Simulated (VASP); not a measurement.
# ZnPt (P4/mmm) in VASP: relaxation of shape and atoms at fixed volume with r2SCAN

Aim: the relaxation of shape and atoms at fixed volume of ZnPt with r2SCAN.

Program: VASP 6.6.1. These are calculated values, not measurements. Logs are shortened: lines on timing, memory, paths and dates and some standing lists are left out, and cuts for length are marked.

### Step 1. The cell of the first run

Symmetry: P4/mmm, No. 123, tetragonal system. Conventional cell: a = 2.481 Å, b = 2.481 Å, c = 3.040 Å, α = 90.00°, β = 90.00°, γ = 90.00°. Zn (site symmetry 4/mmm) has 8 Pt at 2.32 Å and 6 Zn at 2.48 to 3.04 Å within 3.1 Å. Within 3.1 Å of Pt (site symmetry 4/mmm) lie 8 Zn at 2.32 Å and 6 Pt at 2.48 to 3.04 Å.

### Step 2. Relaxation of shape and atoms at fixed volume, r2SCAN

The input, POSCAR:

```
ZnPt
1.0
    2.4809087977      0.0000000000      0.0000000000
    0.0000000000      2.4809087977      0.0000000000
    0.0000000000      0.0000000000      3.0404992597
Zn Pt
1 1
Direct
    0.5000000000      0.5000000000      0.5000000000
    0.0000000000      0.0000000000      0.0000000000
```

The input, INCAR.step1:

```
PREC = Accurate
ENCUT = 600
ISMEAR = -1
SIGMA = 0.05
LREAL = False
LASPH = True
NELM = 80
GGA = PE
ALGO = Normal
EDIFF = 1E-4
LWAVE = True
LCHARG = False
```

The input, INCAR.step2:

```
PREC = Accurate
ENCUT = 600
EDIFF = 1E-7
ISMEAR = -1
SIGMA = 0.05
LREAL = False
LASPH = True
NELM = 80
ALGO = Normal
ISIF = 4
LWAVE = False
LCHARG = False
METAGGA = R2SCAN
LMIXTAU = True
IBRION = 2
NSW = 50
EDIFFG = -0.01
ISTART = 1
```

The input, KPOINTS:

```
Automatic mesh
0
Gamma
  13 13 10
```

Potentials or basis: VASP PAW PBE potentials, release 64 (Zn, Pt).

The run is started by

```sh
cat potpaw_PBE.64/Zn/POTCAR potpaw_PBE.64/Pt/POTCAR > POTCAR
cp INCAR.step1 INCAR
mpirun -np 1 vasp_std > vasp.out
cp INCAR.step2 INCAR
mpirun -np 1 vasp_std > vasp.out
```

OUTCAR:

```text
PREC = Accurate
   ENCUT = 600
   EDIFF = 1E-7
   ISMEAR = -1
   LREAL = False
   LASPH = True
   NELM = 80
   ISIF = 4
   METAGGA = R2SCAN
   IBRION = 2
   NSW = 50
   EDIFFG = -0.01
   ISTART = 1

 ion  position               nearest neighbor table
   1  0.500  0.500  0.500-   2 2.32   2 2.32   2 2.32   2 2.32   2 2.32   2 2.32   2 2.32   2 2.32

   2  0.000  0.000  0.000-   1 2.32   1 2.32   1 2.32   1 2.32   1 2.32   1 2.32   1 2.32   1 2.32

  LATTYP: Found a simple tetragonal cell.
 ALAT       =     2.4809087977
 C/A-ratio  =     1.2255586592

  Lattice vectors:

 A1 = (   2.4809087977,   0.0000000000,   0.0000000000)
 A2 = (   0.0000000000,   2.4809087977,   0.0000000000)
 A3 = (   0.0000000000,   0.0000000000,   3.0404992597)

Analysis of symmetry for initial positions (statically):
=====================================================================
 Subroutine PRICEL returns:
 Original cell was already a primitive cell.

 Routine SETGRP: Setting up the symmetry group for a
 simple tetragonal supercell.

 Subroutine GETGRP returns: Found 16 space group operations
 (whereof 16 operations were pure point group operations)
 out of a pool of 16 trial point group operations.

The static configuration has the point symmetry D_4h.

Analysis of symmetry for dynamics (positions and initial velocities):
=====================================================================
 Subroutine PRICEL returns:
 Original cell was already a primitive cell.

 Routine SETGRP: Setting up the symmetry group for a
 simple tetragonal supercell.

 Subroutine GETGRP returns: Found 16 space group operations
 (whereof 16 operations were pure point group operations)
 out of a pool of 16 trial point group operations.

The dynamic configuration has the point symmetry D_4h.

 Subroutine INISYM returns: Found 16 space group operations
 (whereof 16 operations are pure point group operations),
 and found     1 'primitive' translations

----------------------------------------------------------------------------------------

                                     Primitive cell

  volume of cell :      18.7140

  direct lattice vectors                    reciprocal lattice vectors
     2.480908798  0.000000000  0.000000000     0.403078098  0.000000000  0.000000000
     0.000000000  2.480908798  0.000000000     0.000000000  0.403078098  0.000000000
     0.000000000  0.000000000  3.040499260     0.000000000  0.000000000  0.328893354

  length of vectors
     2.480908798  2.480908798  3.040499260     0.403078098  0.403078098  0.328893354

  position of ions in fractional coordinates (direct lattice)
     0.500000000  0.500000000  0.500000000
     0.000000000  0.000000000  0.000000000

  ion indices of the primitive-cell ions
   primitive index   ion index
                 1           1
                 2           2

----------------------------------------------------------------------------------------

 KPOINTS: Automatic mesh

Automatic generation of k-mesh.
 Grid dimensions read from file:
 generate k-points for:   13   13   10

 Generating k-lattice:

  Cartesian coordinates                     Fractional coordinates (reciprocal lattice)
     0.031006008  0.000000000  0.000000000     0.076923077  0.000000000  0.000000000
     0.000000000  0.031006008  0.000000000     0.000000000  0.076923077  0.000000000
     0.000000000  0.000000000  0.032889335     0.000000000  0.000000000  0.100000000

  Length of vectors
     0.031006008  0.031006008  0.032889335

  Shift w.r.t. Gamma in fractional coordinates (k-lattice)
     0.000000000  0.000000000  0.000000000

 Subroutine IBZKPT returns following result:
 ===========================================

 Found    168 irreducible k-points:

 Following reciprocal coordinates:
            Coordinates               Weight
  0.000000  0.000000  0.000000      1.000000
  0.076923  0.000000  0.000000      4.000000
  0.153846  0.000000  0.000000      4.000000
  0.230769  0.000000  0.000000      4.000000
  0.307692  0.000000  0.000000      4.000000
  0.384615  0.000000  0.000000      4.000000
[... 16 lines left out ...]
  0.307692  0.307692  0.000000      4.000000
  0.384615  0.307692  0.000000      8.000000
 [... further k-points ...]
   k-points           NKPTS =    168   k-points in BZ     NKDIM =    168   number of bands    NBANDS=     15
   number of dos      NEDOS =    301   number of ions     NIONS =      2
   total plane-waves  NPLWV =   9600
   dimension x,y,z NGX =    20 NGY =   20 NGZ =   24
   dimension x,y,z NGXF=    40 NGYF=   40 NGZF=   48
   ions per type =               1   1
   NGX,Y,Z   is equivalent  to a cutoff of  13.40, 13.40, 13.12 a.u.
   NGXF,Y,Z  is equivalent  to a cutoff of  26.80, 26.80, 26.25 a.u.
 SYSTEM =  unknown system
   PREC   = accura    normal or accurate (medium, high low for compatibility)
   ISTART =      1    job   : 0-new  1-cont  2-samecut
   ICHARG =      0    charge: 1-file 2-atom 10-const
   ISPIN  =      1    spin polarized calculation?
   LNONCOLLINEAR =      F non collinear calculations
   LSORBIT =      F    spin-orbit coupling
   LASPH  =      T    aspherical Exc in radial PAW
   ENCUT  =  600.0 eV  44.10 Ry    6.64 a.u.   4.95  4.95  6.07*2*pi/ulx,y,z
   NELM   =     80;   NELMIN=  2; NELMDL=  0     # of ELM steps
   EDIFF  = 0.1E-06   stopping-criterion for ELM
   LREAL  =      F    real-space projection
   EDIFFG = -.1E-01   stopping-criterion for IOM
   NSW    =     50    number of steps for IOM
   IBRION =      2    ionic relax: 0-MD 1-quasi-New 2-CG
   NFREE  =      1    steps in history (QN), initial steepest desc. (CG)
   ISIF   =      4    stress and relaxation
   ISYM   =      2    0-nonsym 1-usesym 2-fastsym
   POTIM  = 0.5000    time-step for ionic-motion
   TEBEG  =    0.0;   TEEND  =   0.0 temperature during run
   PSTRESS=    0.0 pullay stress
   NELECT =      22.0000    total number of electrons
   NUPDOWN=      -1.0000    fix difference up-down
   EMIN   =  10.00;   EMAX   =-10.00  energy-range for DOS
   EFERMI =   0.00;   METHOD = LEGACY
   ISMEAR =    -1;   SIGMA  =   0.05  broadening in eV -4-tet -1-fermi 0-gaus
   EFERMI_NEDOS =   21; number of points for ismear=-14 and -15
   IALGO  =     38    algorithm
   IMIX   =      4    mixing-type and parameters
     AMIX     =   0.40;   BMIX     =  1.00
     AMIX_MAG =   1.60;   BMIX_MAG =  1.00
  volume/ion in A,a.u.               =       9.36        63.14
  Fermi-wavevector in a.u.,A,eV,Ry     =   1.727800  3.265069 40.617391  2.985294
  Thomas-Fermi vector in A             =   2.802855
   LORBIT       =      0    0 simple, 1 ext, 2 COOP (PROOUT), +10 PAW based schemes
   METAGGA = R2SCAN    functional components
   LHFCALC =     F    Hartree Fock is set to
   AEXX    =    0.0000 exact exchange contribution
   IVDW    =     0    specifies the selected vdW correction
   LEPSILON=     F    determine dielectric tensor
   LRPA    =     F    only Hartree local field effects (RPA)
 conjugate gradient relaxation of ions
 non-spin polarized calculation
  energy-cutoff  :      600.00
  volume of cell :       18.71
 maximum number of plane-waves:       638
 NGX is ok and might be reduce to    20
   NGX =  9   NGY =  9   NGZ = 13

--------------------------------------- Ionic step        1  -------------------------------------------

 number of electron      22.0000015 magnetization

 Free energy of the ion-electron system (eV)
  ---------------------------------------------------
  ext. energy  EPLUGINS =         0.00000000
  ---------------------------------------------------
  free energy    TOTEN  =       -56.86922456 eV

  energy without entropy =      -56.86677392  energy(sigma->0) =      -56.86799924

------------------------ aborting loop because EDIFF is reached ----------------------------------------

  FORCE on cell =-STRESS in cart. coord.  units (eV):
  Direction    XX          YY          ZZ          XY          YZ          ZX
  --------------------------------------------------------------------------------------
  -------------------------------------------------------------------------------------
  Total       28.6232065     28.6232065     26.8927277      0.0000000      0.0000000      0.0000000
  in kB     2450.5432137   2450.5432137   2302.3902408      0.0000000      0.0000000      0.0000000
  external PRESSURE =    2401.1588894 kB  Pullay stress =       0.0000000 kB

 VOLUME and BASIS-vectors are now :
 -----------------------------------------------------------------------------
  energy-cutoff  :      600.00
  volume of cell :       18.71
      direct lattice vectors                 reciprocal lattice vectors
     2.480908798  0.000000000  0.000000000     0.403078098  0.000000000  0.000000000
     0.000000000  2.480908798  0.000000000     0.000000000  0.403078098  0.000000000
     0.000000000  0.000000000  3.040499260     0.000000000  0.000000000  0.328893354
[... 109 lines left out ...]
 POSITION                                       TOTAL-FORCE (eV/Angst)
 -----------------------------------------------------------------------------------
      1.27284      1.27284      1.44388         0.000000      0.000000      0.000000
      0.00000      0.00000      0.00000         0.000000     -0.000000      0.000000
 -----------------------------------------------------------------------------------
    total drift:                               -0.000000      0.000000      0.000000

  FREE ENERGIE OF THE ION-ELECTRON SYSTEM (eV)
  ---------------------------------------------------
  free  energy   TOTEN  =       -56.9084456388 eV

  energy  without entropy=      -56.9054664774  energy(sigma->0) =      -56.90695606

--------------------------------------- Ionic step        5  -------------------------------------------

 number of electron      21.9999988 magnetization

 Free energy of the ion-electron system (eV)
  ---------------------------------------------------
  ext. energy  EPLUGINS =         0.00000000
  ---------------------------------------------------
  free energy    TOTEN  =       -56.90851803 eV

  energy without entropy =      -56.90571935  energy(sigma->0) =      -56.90711869

 E-fermi :  14.8852     XC(G=0): -17.0874

 val. band max:       14.8745070247   @ k =   0.1538   0.1538   0.4000
 cond. band min:      14.9108872116   @ k =   0.4615   0.2308   0.3000
 fundamental gap:      0.0363801869
 Fermi energy:        14.8852414093

 k-point     1 :       0.0000    0.0000    0.0000
  band No.  band energies     occupation
      1      -1.3052      2.00000
      2       2.3406      2.00000
      3       2.5638      2.00000
      4       5.0479      2.00000
      5       5.0479      2.00000
      6       5.6136      2.00000
      7       7.5014      2.00000
      8       8.5758      2.00000
      9      12.3805      2.00000
     10      12.3805      2.00000
     11      12.9043      2.00000
     12      18.6179      0.00000
     13      23.8755      0.00000
     14      23.8755      0.00000
     15      31.0837      0.00000
[... 397 lines left out ...]
 k-point    24 :       0.3846    0.3077    0.0000
  band No.  band energies     occupation
      1       2.5445      2.00000
      2       3.0723      2.00000
      3       3.7872      2.00000
      4       4.2330      2.00000
      5       5.4748      2.00000
      6       6.6452      2.00000
      7       8.3700      2.00000
      8       9.6591      2.00000
      9       9.9038      2.00000
     10      10.9323      2.00000
     11      11.3281      2.00000
     12      17.0143      0.00000
     13      23.3558      0.00000
     14      26.8697      0.00000
     15      28.1057      0.00000

 [... further k-points ...]

------------------------ aborting loop because EDIFF is reached ----------------------------------------

  FORCE on cell =-STRESS in cart. coord.  units (eV):
  Direction    XX          YY          ZZ          XY          YZ          ZX
  --------------------------------------------------------------------------------------
  -------------------------------------------------------------------------------------
  Total       27.7796092     27.7796092     27.7857187      0.0000000      0.0000000      0.0000000
  in kB     2378.3195953   2378.3195953   2378.8426508      0.0000000      0.0000000      0.0000000
  external PRESSURE =    2378.4939471 kB  Pullay stress =       0.0000000 kB

 VOLUME and BASIS-vectors are now :
 -----------------------------------------------------------------------------
  energy-cutoff  :      600.00
  volume of cell :       18.71
      direct lattice vectors                 reciprocal lattice vectors
     2.543237308  0.000000000  0.000000000     0.393199642  0.000000000  0.000000000
     0.000000000  2.543237308  0.000000000     0.000000000  0.393199642 -0.000000000
     0.000000000  0.000000000  2.893295080     0.000000000 -0.000000000  0.345626689

 POSITION                                       TOTAL-FORCE (eV/Angst)
 -----------------------------------------------------------------------------------
      1.27162      1.27162      1.44665         0.000000      0.000000      0.000000
      0.00000      0.00000      0.00000         0.000000     -0.000000      0.000000
 -----------------------------------------------------------------------------------
    total drift:                               -0.000000      0.000000      0.000000

  FREE ENERGIE OF THE ION-ELECTRON SYSTEM (eV)
  ---------------------------------------------------
  free  energy   TOTEN  =       -56.9085180316 eV

  energy  without entropy=      -56.9057193532  energy(sigma->0) =      -56.90711869

 reached required accuracy - stopping structural energy minimisation
```

It took 4.2 min on 1 thread of Intel Xeon 6975P-C (Granite Rapids), shared host; peak memory 0.19 GiB.

What came out:

* Free energy: -56.9085 eV
* Energy gained by relaxing: 19.6 meV/atom
* Ionic steps: 5
* Pressure after relaxing: 237.8 GPa
* Band gap on the k mesh: zero (bands 11 and 12 overlap by 6.68 eV)

Step by step:
| step | energy change (eV) | largest force (eV/Å) | pressure (GPa) | volume (Å³) |
| --- | --- | --- | --- | --- |
| 1 | 0.0000 | 0.0000 | 240.12 | 18.71 |
| 2 | -0.0323 | 0.0000 | 238.68 | 18.71 |
| 3 | -0.0388 | 0.0000 | 238.08 | 18.71 |
| 4 | -0.0392 | 0.0000 | 237.76 | 18.71 |
| 5 | -0.0393 | 0.0000 | 237.85 | 18.71 |

Final structure:
```
CELL_PARAMETERS angstrom
2.54324 0.00000 0.00000
0.00000 2.54324 0.00000
0.00000 0.00000 2.89330
ATOMIC_POSITIONS crystal
Zn 0.50000 0.50000 0.50000
Pt 0.00000 0.00000 0.00000
```

Caveat: the PAW data sets were made with another functional, which shifts forces and pressure a little; spin-orbit coupling is left out, which moves the levels of the heavy elements.

The gap in the log of VASP goes by the Fermi energy; the results here count the filled bands.